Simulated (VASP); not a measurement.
# ZrAu (P4/mmm) in VASP: single point with r2SCAN

Aim: the single point of ZrAu with r2SCAN.

Everything below comes from runs of VASP 6.6.1. Logs are shortened: lines on timing, memory, paths and dates and some standing lists are left out, and cuts for length are marked.

## Step 1: The cell of the first run

Symmetry: P4/mmm, No. 123, tetragonal system. Conventional cell: a = 2.999 Å, b = 2.999 Å, c = 4.151 Å, α = 90.00°, β = 90.00°, γ = 90.00°. Within 3.9 Å of Zr (site symmetry 4/mmm) lie 8 Au at 2.97 Å and 4 Zr at 3.00 Å. Au (site symmetry 4/mmm) has 8 Zr at 2.97 Å and 4 Au at 3.00 Å within 3.9 Å.

## Step 2: Single point, r2SCAN (biaxial strain in the a-b plane: -3.0 %)

Input file POSCAR:

```
ZrAu
1.0
    2.9992174301      0.0000000000      0.0000000000
    0.0000000000      2.9992174301      0.0000000000
    0.0000000000      0.0000000000      4.1508444595
Zr Au
1 1
Direct
    0.0000000000      0.0000000000      0.0000000000
    0.5000000000      0.5000000000      0.5000000000
```

Input file INCAR.step1:

```
PREC = Accurate
ENCUT = 590
ISMEAR = 0
SIGMA = 0.1
LREAL = False
LASPH = True
NELM = 120
NBANDS = 22
GGA = PE
ALGO = Normal
EDIFF = 1E-5
LWAVE = True
LCHARG = False
GGA_COMPAT = False
```

Input file INCAR.step2:

```
PREC = Accurate
ENCUT = 590
EDIFF = 1E-6
ISMEAR = 0
SIGMA = 0.1
LREAL = False
LASPH = True
NELM = 120
ALGO = Normal
ISIF = 2
LWAVE = False
LCHARG = False
METAGGA = R2SCAN
LMIXTAU = True
NBANDS = 22
ISTART = 1
GGA_COMPAT = False
```

Input file KPOINTS:

```
Automatic mesh
0
Gamma
  14 14 10
```

Potentials or basis: VASP PAW PBE potentials, release 64 (Zr_sv, Au_sv_GW).

Run with:

```bash
$ cat potpaw_PBE.64/Zr_sv/POTCAR potpaw_PBE.64/Au_sv_GW/POTCAR > POTCAR
$ cp INCAR.step1 INCAR
$ mpirun -np 1 vasp_std > vasp.out
$ cp INCAR.step2 INCAR
$ mpirun -np 1 vasp_std > vasp.out
```

OUTCAR:

```text
PREC = Accurate
   ENCUT = 590
   EDIFF = 1E-6
   ISMEAR = 0
   LREAL = False
   LASPH = True
   NELM = 120
   ISIF = 2
   METAGGA = R2SCAN
   ISTART = 1

 ion  position               nearest neighbor table
   1  0.000  0.000  0.000-   2 2.97   2 2.97   2 2.97   2 2.97   2 2.97   2 2.97   2 2.97   2 2.97

   2  0.500  0.500  0.500-   1 2.97   1 2.97   1 2.97   1 2.97   1 2.97   1 2.97   1 2.97   1 2.97

  LATTYP: Found a simple tetragonal cell.
 ALAT       =     2.9992174301
 C/A-ratio  =     1.3839758391

  Lattice vectors:

 A1 = (   2.9992174301,   0.0000000000,   0.0000000000)
 A2 = (   0.0000000000,   2.9992174301,   0.0000000000)
 A3 = (   0.0000000000,   0.0000000000,   4.1508444595)

Analysis of symmetry for initial positions (statically):
=====================================================================
 Subroutine PRICEL returns:
 Original cell was already a primitive cell.

 Routine SETGRP: Setting up the symmetry group for a
 simple tetragonal supercell.

 Subroutine GETGRP returns: Found 16 space group operations
 (whereof 16 operations were pure point group operations)
 out of a pool of 16 trial point group operations.

The static configuration has the point symmetry D_4h.

Analysis of symmetry for dynamics (positions and initial velocities):
=====================================================================
 Subroutine PRICEL returns:
 Original cell was already a primitive cell.

 Routine SETGRP: Setting up the symmetry group for a
 simple tetragonal supercell.

 Subroutine GETGRP returns: Found 16 space group operations
 (whereof 16 operations were pure point group operations)
 out of a pool of 16 trial point group operations.

The dynamic configuration has the point symmetry D_4h.

 Subroutine INISYM returns: Found 16 space group operations
 (whereof 16 operations are pure point group operations),
 and found     1 'primitive' translations

----------------------------------------------------------------------------------------

                                     Primitive cell

  volume of cell :      37.3381

  direct lattice vectors                    reciprocal lattice vectors
     2.999217430  0.000000000  0.000000000     0.333420308  0.000000000  0.000000000
     0.000000000  2.999217430  0.000000000     0.000000000  0.333420308  0.000000000
     0.000000000  0.000000000  4.150844460     0.000000000  0.000000000  0.240914833

  length of vectors
     2.999217430  2.999217430  4.150844460     0.333420308  0.333420308  0.240914833
[... 79 lines left out ...]
   ENCUT  =  590.0 eV  43.36 Ry    6.59 a.u.   5.94  5.94  8.22*2*pi/ulx,y,z
   NELM   =    120;   NELMIN=  2; NELMDL=  0     # of ELM steps
   EDIFF  = 0.1E-05   stopping-criterion for ELM
   LREAL  =      F    real-space projection
   EDIFFG = 0.1E-04   stopping-criterion for IOM
   NSW    =      0    number of steps for IOM
   IBRION =     -1    ionic relax: 0-MD 1-quasi-New 2-CG
   NFREE  =      0    steps in history (QN), initial steepest desc. (CG)
   ISIF   =      2    stress and relaxation
   ISYM   =      2    0-nonsym 1-usesym 2-fastsym
   POTIM  = 0.5000    time-step for ionic-motion
   TEBEG  =    0.0;   TEEND  =   0.0 temperature during run
   PSTRESS=    0.0 pullay stress
   NELECT =      31.0000    total number of electrons
   NUPDOWN=      -1.0000    fix difference up-down
   EMIN   =  10.00;   EMAX   =-10.00  energy-range for DOS
   EFERMI =   0.00;   METHOD = LEGACY
   ISMEAR =     0;   SIGMA  =   0.10  broadening in eV -4-tet -1-fermi 0-gaus
   EFERMI_NEDOS =   21; number of points for ismear=-14 and -15
   IALGO  =     38    algorithm
   IMIX   =      4    mixing-type and parameters
     AMIX     =   0.40;   BMIX     =  1.00
     AMIX_MAG =   1.60;   BMIX_MAG =  1.00
  volume/ion in A,a.u.               =      18.67       125.99
  Fermi-wavevector in a.u.,A,eV,Ry     =   1.538667  2.907659 32.211736  2.367496
  Thomas-Fermi vector in A             =   2.645003
   LORBIT       =      0    0 simple, 1 ext, 2 COOP (PROOUT), +10 PAW based schemes
   METAGGA = R2SCAN    functional components
   LHFCALC =     F    Hartree Fock is set to
   AEXX    =    0.0000 exact exchange contribution
   IVDW    =     0    specifies the selected vdW correction
   LEPSILON=     F    determine dielectric tensor
   LRPA    =     F    only Hartree local field effects (RPA)
 non-spin polarized calculation
 Gauss-broadening in eV      SIGMA  =   0.10
  energy-cutoff  :      590.00
  volume of cell :       37.34
 maximum number of plane-waves:      1248
 NGX is ok and might be reduce to    24
   NGX = 11   NGY = 11   NGZ = 17

 number of electron      31.0000000 magnetization

 Free energy of the ion-electron system (eV)
  ---------------------------------------------------
  ext. energy  EPLUGINS =         0.00000000
  ---------------------------------------------------
  free energy    TOTEN  =       -73.64987891 eV

  energy without entropy =      -73.63940319  energy(sigma->0) =      -73.64464105

 E-fermi :  10.0165     XC(G=0): -13.4644

 val. band max:       10.0116520135   @ k =   0.2143   0.0714   0.1000
 cond. band min:      10.0192744647   @ k =   0.4286   0.0000   0.4000
 fundamental gap:      0.0076224512
 Fermi energy:        10.0165073983

 k-point     1 :       0.0000    0.0000    0.0000
  band No.  band energies     occupation
      1     -98.8087      2.00000
      2     -49.5031      2.00000
      3     -49.4112      2.00000
      4     -49.4112      2.00000
      5     -40.6290      2.00000
      6     -18.0673      2.00000
[... 589 lines left out ...]
     21      19.3262      0.00000
     22      20.2013      0.00000

 [... further k-points ...]

------------------------ aborting loop because EDIFF is reached ----------------------------------------

  FORCE on cell =-STRESS in cart. coord.  units (eV):
  Direction    XX          YY          ZZ          XY          YZ          ZX
  --------------------------------------------------------------------------------------
  -------------------------------------------------------------------------------------
  Total        1.5311746      1.5311746      0.9882725      0.0000000     -0.0000000      0.0000000
  in kB       65.7026590     65.7026590     42.4067436      0.0000000     -0.0000000      0.0000000
  external PRESSURE =      57.9373539 kB  Pullay stress =       0.0000000 kB

 VOLUME and BASIS-vectors are now :
 -----------------------------------------------------------------------------
  energy-cutoff  :      590.00
  volume of cell :       37.34
      direct lattice vectors                 reciprocal lattice vectors
     2.999217430  0.000000000  0.000000000     0.333420308  0.000000000  0.000000000
     0.000000000  2.999217430  0.000000000     0.000000000  0.333420308  0.000000000
     0.000000000  0.000000000  4.150844460     0.000000000  0.000000000  0.240914833

 POSITION                                       TOTAL-FORCE (eV/Angst)
 -----------------------------------------------------------------------------------
      0.00000      0.00000      0.00000         0.000000      0.000000      0.000000
      1.49961      1.49961      2.07542         0.000000      0.000000      0.000000
 -----------------------------------------------------------------------------------
    total drift:                                0.000000      0.000000     -0.000000

  FREE ENERGIE OF THE ION-ELECTRON SYSTEM (eV)
  ---------------------------------------------------
  free  energy   TOTEN  =       -73.6498789132 eV

  energy  without entropy=      -73.6394031881  energy(sigma->0) =      -73.64464105
```

OUTCAR.step1:

```text
PREC = Accurate
   ENCUT = 590
   ISMEAR = 0
   LREAL = False
   LASPH = True
[... 824 lines left out ...]
      0.00000      0.00000      0.00000         0.000000      0.000000      0.000000
      1.49961      1.49961      2.07542         0.000000      0.000000      0.000000
 -----------------------------------------------------------------------------------
    total drift:                                0.000000      0.000000     -0.000000

  FREE ENERGIE OF THE ION-ELECTRON SYSTEM (eV)
  ---------------------------------------------------
  free  energy   TOTEN  =       -12.0905853507 eV

  energy  without entropy=      -12.0802665886  energy(sigma->0) =      -12.08542597
```

Run time: 10 min. Hardware: 1 thread of Intel Xeon Platinum 8375C at 2.90GHz (Ice Lake), shared host; peak memory 0.36 GiB.

What came out:

```yaml
Free_energy: -73.6499 eV
Pressure: 5.8 GPa
Band_gap_on_the_k_mesh: zero (an odd number of electrons rules out a gap without spin polarisation)
```

Caveat: the cell differs from its parent crystal (biaxial strain in the a-b plane: -3.0 %); the cell stands under pressure; the PAW data sets were made with another functional, which shifts forces and pressure a little; spin-orbit coupling is left out, which moves the levels of the heavy elements.
